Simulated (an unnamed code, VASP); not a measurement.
## CdWO4 (P2/c) in two plane-wave programs

One calculation is typed for both programs; each brings its own data sets. How far apart do they land? The cell is taken from a series of runs on this material, whose earlier steps may have relaxed, scaled, displaced or heated it; both programs get it as it stands.

Main program and level: unnamed code; plane waves, with VASP 6.6.1 beside it; PBEsol.

### 1. The structure

Symmetry: P2/c, No. 13, monoclinic system. The conventional cell has a = 5.047 Å, b = 5.906 Å, c = 5.089 Å, α = 90.00°, β = 91.20°, γ = 90.00°. Nearest to Cd lie 6 O at 2.22 to 2.40 Å. Nearest to W lie 6 O at 1.80 to 2.14 Å. Nearest to O lie 2 W at 1.92 to 2.14 Å and 1 Cd at 2.22 Å. O has 1 W at 1.80 Å and 2 Cd at 2.28 to 2.40 Å nearest. Farther neighbours and most contacts between anions are not listed.

### 2. The unnamed code: relaxation of cell and atoms, PBEsol

The unnamed code runs on its PAW soft_1 files.

The relaxed volume is the usual yardstick between codes: in a stiff, nearly cubic crystal its relative difference is about their pressure difference at one cell divided by the bulk modulus.

input.yaml reads:

```yaml
crystal:
  lattice:
    - [5.0470135, 0.0, 0.0]
    - [0.0, 5.9061817, 0.0]
    - [-0.1069823, 0.0, 5.0881487]
  atoms:
    - { symbol: Cd, position: [0.5, 0.69050108, 0.75] }
    - { symbol: Cd, position: [0.5, 0.30949892, 0.25] }
    - { symbol: W, position: [0.0, 0.17666505, 0.75] }
    - { symbol: W, position: [0.0, 0.82333495, 0.25] }
    - { symbol: O, position: [0.79885983, 0.09586675, 0.05208947] }
    - { symbol: O, position: [0.20114017, 0.09586675, 0.44791053] }
    - { symbol: O, position: [0.20114017, 0.90413325, 0.94791053] }
    - { symbol: O, position: [0.79885983, 0.90413325, 0.55208947] }
    - { symbol: O, position: [0.75730171, 0.3695486, 0.616424] }
    - { symbol: O, position: [0.24269829, 0.3695486, 0.883576] }
    - { symbol: O, position: [0.24269829, 0.6304514, 0.383576] }
    - { symbol: O, position: [0.75730171, 0.6304514, 0.116424] }
basis:
  ecutwfc: 420
  xc_grid: 2
hamiltonian:
  xc: pbesol
  pseudopotentials: { kind: paw, paw: { folder: soft_1 }, xc_functional: pbe }
kpoints:
  mp_grid: { grid: [6, 5, 6] }
scf:
  occupations: { method: fixed }
  max_iter: 100
relax:
  f_tol: 0.005
  max_steps: 60
  cell: {}
output:
  forces: true
  stress: true
checkpoint:
  write: "../cell.run"
  compress: false
  write_wavefunctions: false
  write_every: 100000
```

Command:

```console
dft run input.yaml --threads 4 --pin off --max-ram 7536MiB --backend cpu --events-out ev --progress --plain --runs-dir out
```

Numbers of over 12 decimals in the logs are rounded to 6 here.

Output:

```text
Engine: dft, aarch64-unknown-linux-gnu
Pseudopotentials: kind: paw
Pseudopotential: Cd, paw, valence charge 20, recommended cutoff 420 eV (normal), soft_1/Cd.paw
Pseudopotential: W, paw, valence charge 14, recommended cutoff 420 eV (normal), soft_1/W.paw
Pseudopotential: O, paw, valence charge 6, recommended cutoff 420 eV (normal), soft_1/O.paw
Functional definition: PBEsol
  exchange = pbesol_x
  correlation = pbesol_c
Crystal: 12 atoms, lattice volume = 151.670 Å³
Basis set: ecut = 420 eV, 2967 PW (Γ), exchange–correlation on 72×80×72 points (8 copies of the dense FFT grid, shifted against one another)
Bands: 70, of which v1, the nominal top of the filled ones, is band 58 counted from 1 (57 counted from 0)
Symmetry: 4 space group operations
Space group: P2/c (ITA 13), of the structure as read, at distance tolerance 5.3e-5 Å
k-points: 60 of 180
Non-local potential: Cd, projectors of the file, l = 0: 3, l = 1: 2, l = 2: 2, l = 3: 1
Non-local potential: W, projectors of the file, l = 0: 3, l = 1: 2, l = 2: 2, l = 3: 1
Non-local potential: O, projectors of the file, l = 0: 2, l = 1: 2, l = 2: 1
PAW form: soft (Blöchl's): semilocal exchange-correlation on the pseudo side does not see the compensation charge
PAW frozen core: Cd, regenerated for the run's functional, and the local potential with it (the file was generated under x = pbe(κ = 0.804, μ = 0.219515), c = pbe(β = 0.066725))
PAW frozen core: W, regenerated for the run's functional, and the local potential with it (the file was generated under x = pbe(κ = 0.804, μ = 0.219515), c = pbe(β = 0.066725))
PAW frozen core: O, regenerated for the run's functional, and the local potential with it (the file was generated under x = pbe(κ = 0.804, μ = 0.219515), c = pbe(β = 0.066725))
PAW one-centre angular grid: Cd, 590 points (default); XC on 64 Gauss nodes
PAW one-centre angular grid: W, 590 points (default); XC on 64 Gauss nodes
PAW one-centre angular grid: O, 110 points (default); XC on 64 Gauss nodes
Initial density: superposition of atomic densities (chi_scale 0.1, normalization cell, long waves kept (reshape's long-wave potential 0.19 eV rms))
Initial wavefunctions: pseudopotential atomic-orbital guess
Functional: x = pbesol(κ = 0.804, μ = 0.123457), c = pbesol(β = 0.046)
SCF iter   1: F=—  HF=-41382.336700 eV  |F-HF|=—  |Δ(HF+E_count)|=         —  Δρ=1.19e-1  dr2=3.43e1  ethr=3.10e-3  ⟨swp⟩=4.6  Hψ=12549  notcnv=0  defer=538
preconditioner: auto → Resta (q_TF=auto, 2.609 Å⁻¹)  ε∞=5.0  [insulator: Δε(μ)=3.258 eV  Ē_g=13.770 eV  n_scr=40 (ndim 8)  ℏωp=27.6 eV  f_vac=0.019  ε∞_Penn≈5.0]
SCF iter   2: F=—  HF=-41373.649234 eV  |F-HF|=—  |Δ(HF+E_count)|=    8.69e0  Δρ=4.82e-2  dr2=3.12e0  ethr=3.10e-3  ⟨swp⟩=3.0  Hψ=8802  notcnv=0  defer=516
SCF iter   3: F=—  HF=-41372.834274 eV  |F-HF|=—  |Δ(HF+E_count)|=   8.15e-1  Δρ=1.99e-2  dr2=7.17e-1  ethr=2.69e-3  ⟨swp⟩=2.3  Hψ=6254  notcnv=0  defer=410
SCF iter   4: F=—  HF=-41372.698859 eV  |F-HF|=—  |Δ(HF+E_count)|=   1.35e-1  Δρ=8.77e-3  dr2=1.20e-1  ethr=6.18e-4  ⟨swp⟩=3.0  Hψ=7984  notcnv=0  defer=578
SCF iter   5: F=—  HF=-41372.684442 eV  |F-HF|=—  |Δ(HF+E_count)|=   1.44e-2  Δρ=3.98e-3  dr2=2.63e-2  ethr=1.04e-4  ⟨swp⟩=2.1  Hψ=6063  notcnv=0  defer=595
SCF iter   6: F=—  HF=-41372.683214 eV  |F-HF|=—  |Δ(HF+E_count)|=   1.23e-3  Δρ=1.63e-3  dr2=4.33e-3  ethr=2.27e-5  ⟨swp⟩=2.2  Hψ=5977  notcnv=0  defer=599
SCF iter   7: F=—  HF=-41372.683932 eV  |F-HF|=—  |Δ(HF+E_count)|=   7.18e-4  Δρ=5.60e-4  dr2=5.51e-4  ethr=3.73e-6  ⟨swp⟩=2.0  Hψ=6076  notcnv=0  defer=600
SCF iter   8: F=—  HF=-41372.684369 eV  |F-HF|=—  |Δ(HF+E_count)|=   4.37e-4  Δρ=1.29e-4  dr2=3.01e-5  ethr=4.75e-7  ⟨swp⟩=2.0  Hψ=5526  notcnv=0  defer=353
SCF iter   9: F=—  HF=-41372.684369 eV  |F-HF|=—  |Δ(HF+E_count)|=   4.52e-7  Δρ=3.04e-5  dr2=2.08e-6  ethr=2.59e-8  ⟨swp⟩=2.0  Hψ=6356  notcnv=0  defer=312
SCF iter  10: F=—  HF=-41372.684370 eV  |F-HF|=—  |Δ(HF+E_count)|=   1.37e-6  Δρ=1.02e-5  dr2=1.24e-7  ethr=1.79e-9  ⟨swp⟩=2.0  Hψ=5874  notcnv=0  defer=313
SCF iter  11: F=-41372.684370 eV  HF=-41372.684370 eV  |F-HF|=8.29e-10  |Δ(HF+E_count)|=   6.25e-8  Δρ=2.85e-6  dr2=9.94e-9  ethr=8.62e-11  ⟨swp⟩=4.0  Hψ=13013  notcnv=0
SCF 1 converged in 11 iterations: F = -41372.684370 eV  dr2 = 9.94e-9
  greatest PAW one-centre occupation: 1.000 electrons in one spin orbital (limit 2), on the Cd atom at site 1 (counted from 0), in its partial waves of l = 0
relax step   1: F+E_penalty+E_count = -41372.68437022 eV  Δ(F+E_penalty+E_count) = +0.000e0 eV  max|allowed force component| = 1.257e-1 eV/Å  Δτ_max = 0.0000 Å  P = -2.625 GPa  Ω = 151.670 Å³  (11 SCF iters, dr2 threshold 1.00e-7 eV, accepted)
[...]
relax step   6: F+E_penalty+E_count = -41372.70318760 eV  Δ(F+E_penalty+E_count) = +4.885e-3 eV  max|allowed force component| = 2.338e-3 eV/Å  Δτ_max = 0.0000 Å  P = -0.066 GPa  Ω = 149.561 Å³  stress off target by 9.29e-2 GPa  SCF on the basis re-selected at this cell (its energy is not comparable with the rows above)  (6 SCF iters)
[...]
relax step   7: F+E_penalty+E_count = -41372.70338359 eV  Δ(F+E_penalty+E_count) = -1.960e-4 eV  max|allowed force component| = 1.917e-3 eV/Å  Δτ_max = 0.0006 Å  P = -0.002 GPa  Ω = 149.494 Å³  energy of the carried Pulay correction = +1.740e-4 eV  (5 SCF iters, dr2 threshold 2.16e-8 eV, accepted)
[...]
relax step   8: F+E_penalty+E_count = -41372.70320948 eV  Δ(F+E_penalty+E_count) = +1.741e-4 eV  max|allowed force component| = 1.916e-3 eV/Å  Δτ_max = 0.0000 Å  P = -0.003 GPa  Ω = 149.494 Å³  stress off target by 1.51e-2 GPa  SCF on the basis re-selected at this cell (its energy is not comparable with the rows above)  (5 SCF iters)
basis re-selected at this cell: Δ(F+E_penalty+E_count) = +1.741e-4 eV, ΔP = -0.001 GPa vs the last step (what re-selecting the basis moved, of the pressure what is left beyond the Pulay correction that the steps carried, after the strain that the cell walked since its last selection, with what the two solves' SCF thresholds leave and, on support functions, any second-order correction that the steps lacked; it is no m [...]
SCF converged after 5 iterations
Free energy (F): -41372.703209 eV
Harris-Foulkes:  -41372.703209 eV  (|F-HF|=4.37e-11)
Internal energy: -41372.703209 eV  (E = F + TS)
E sigma→0 (E₀):  -41372.703209 eV
Fermi energy:    9.026976 eV
--- Per-component energies (eV) ---
  E_band       = -1347.603774
  E_kinetic    = 3053.811435
  E_local      = -11212.245713  (includes V_loc(G=0)·N_el)
  E_nonlocal   = 629.467371
  E_hartree    = 4770.919040
  E_xc         = -1399.880181
  E_vxc        = -1567.876281  (∫ρ·V_xc dr)
  E_paw        = -26220.092786  (= ΣΔE_a)
  E_vpaw       = -1792.605549  (= ΣTr[D̂ρ^β])
  E_aug_tail   = 0.006975  (compensation charges beyond the density's cutoff)
  E_ewald      = -10996.099290
  E_core_change = 1.409941  (= ΣΔE_core)
  E_smearing   = -0.000000  (= −TS)
  E_closure    = -0.000000  (closes the sum)
  Σ components = -41372.703209   (vs F -41372.703209, Δ=0.00e0)
--- Forces (eV/Å), atoms counted from 1 ---
  atom   1  Cd     0.00000000    -0.00063760    -0.00000000
  atom   2  Cd    -0.00000000     0.00063760     0.00000000
  atom   3  W      0.00000000    -0.00034005    -0.00000000
  atom   4  W     -0.00000000     0.00034005     0.00000000
  atom   5  O      0.00064869    -0.00029291    -0.00191628
  atom   6  O     -0.00064869    -0.00029291     0.00191628
  atom   7  O     -0.00064869     0.00029291     0.00191628
  atom   8  O      0.00064869     0.00029291    -0.00191628
  atom   9  O     -0.00013004     0.00055132    -0.00010354
  atom  10  O      0.00013004     0.00055132     0.00010354
  atom  11  O      0.00013004    -0.00055132     0.00010354
  atom  12  O     -0.00013004    -0.00055132    -0.00010354
  max |Σ_I F_I| component: 0.00e0 eV/Å
--- Stress (GPa, compression-positive) ---
       -0.003086       0.000000       0.007762
        0.000000       0.005111      -0.000000
        0.007762      -0.000000      -0.010079
  P = ⅓ Tr σ = -0.0027 GPa (-0.027 kbar)
--- Relaxed structure (6 steps of the walk, 6 accepted, 2 SCFs on fresh bases) ---
  F+E_penalty+E_count = -41372.70320948 eV   max|allowed force component| = 1.916e-3 eV/Å   (the final SCF, on the basis selected at the relaxed cell)
  cell:  # Å, volume = 149.4943 Å³
    - [5.013765, 0.0, 0.000830284]
    - [0.0, 5.896241, 0.0]
    - [-0.105440, 0.0, 5.056893]
  atoms:
    - { symbol: Cd, position: [0.500000, 0.690515, 0.75] }
    - { symbol: Cd, position: [0.5, 0.309485, 0.250000] }
    - { symbol: W, position: [-3.469446951953614e-18, 0.176450, 0.75] }
    - { symbol: W, position: [-8.673617379884035e-19, 0.823550, 0.25] }
    - { symbol: O, position: [0.798605, 0.096223, 0.053198] }
    - { symbol: O, position: [0.201395, 0.096223, 0.446802] }
    - { symbol: O, position: [0.201395, 0.903777, 0.946802] }
    - { symbol: O, position: [0.798605, 0.903777, 0.553198] }
    - { symbol: O, position: [0.756343, 0.368880, 0.615317] }
    - { symbol: O, position: [0.243657, 0.368880, 0.884683] }
    - { symbol: O, position: [0.243657, 0.631120, 0.384683] }
    - { symbol: O, position: [0.756343, 0.631120, 0.115317] }
```

Run time: 2 min. Hardware: 4 threads of Arm Neoverse N1, shared host; peak memory 0.83 GiB.

Reading the cycles: dr2 is the Hartree energy of the density residual (eV), the measure of convergence; HF is the Harris–Foulkes estimate of the energy, which meets the free energy F at convergence.

[end of part 1 of 2]

[Lines on the potential files, build, host, timing and source positions are cut from VASP's logs without a mark.]

[Logs are printed without paths, hosts, clocks, repeated set-up lines and the standing remarks that a program may print on its own settings, such as how far it seeks lower states.]

[Hosts, paths, dates, database ids (printed as entryN), source tags and the programs' standing remarks are cut or masked in the printed files.]

[VASP runs that did not converge can be left out without a line of their own.]
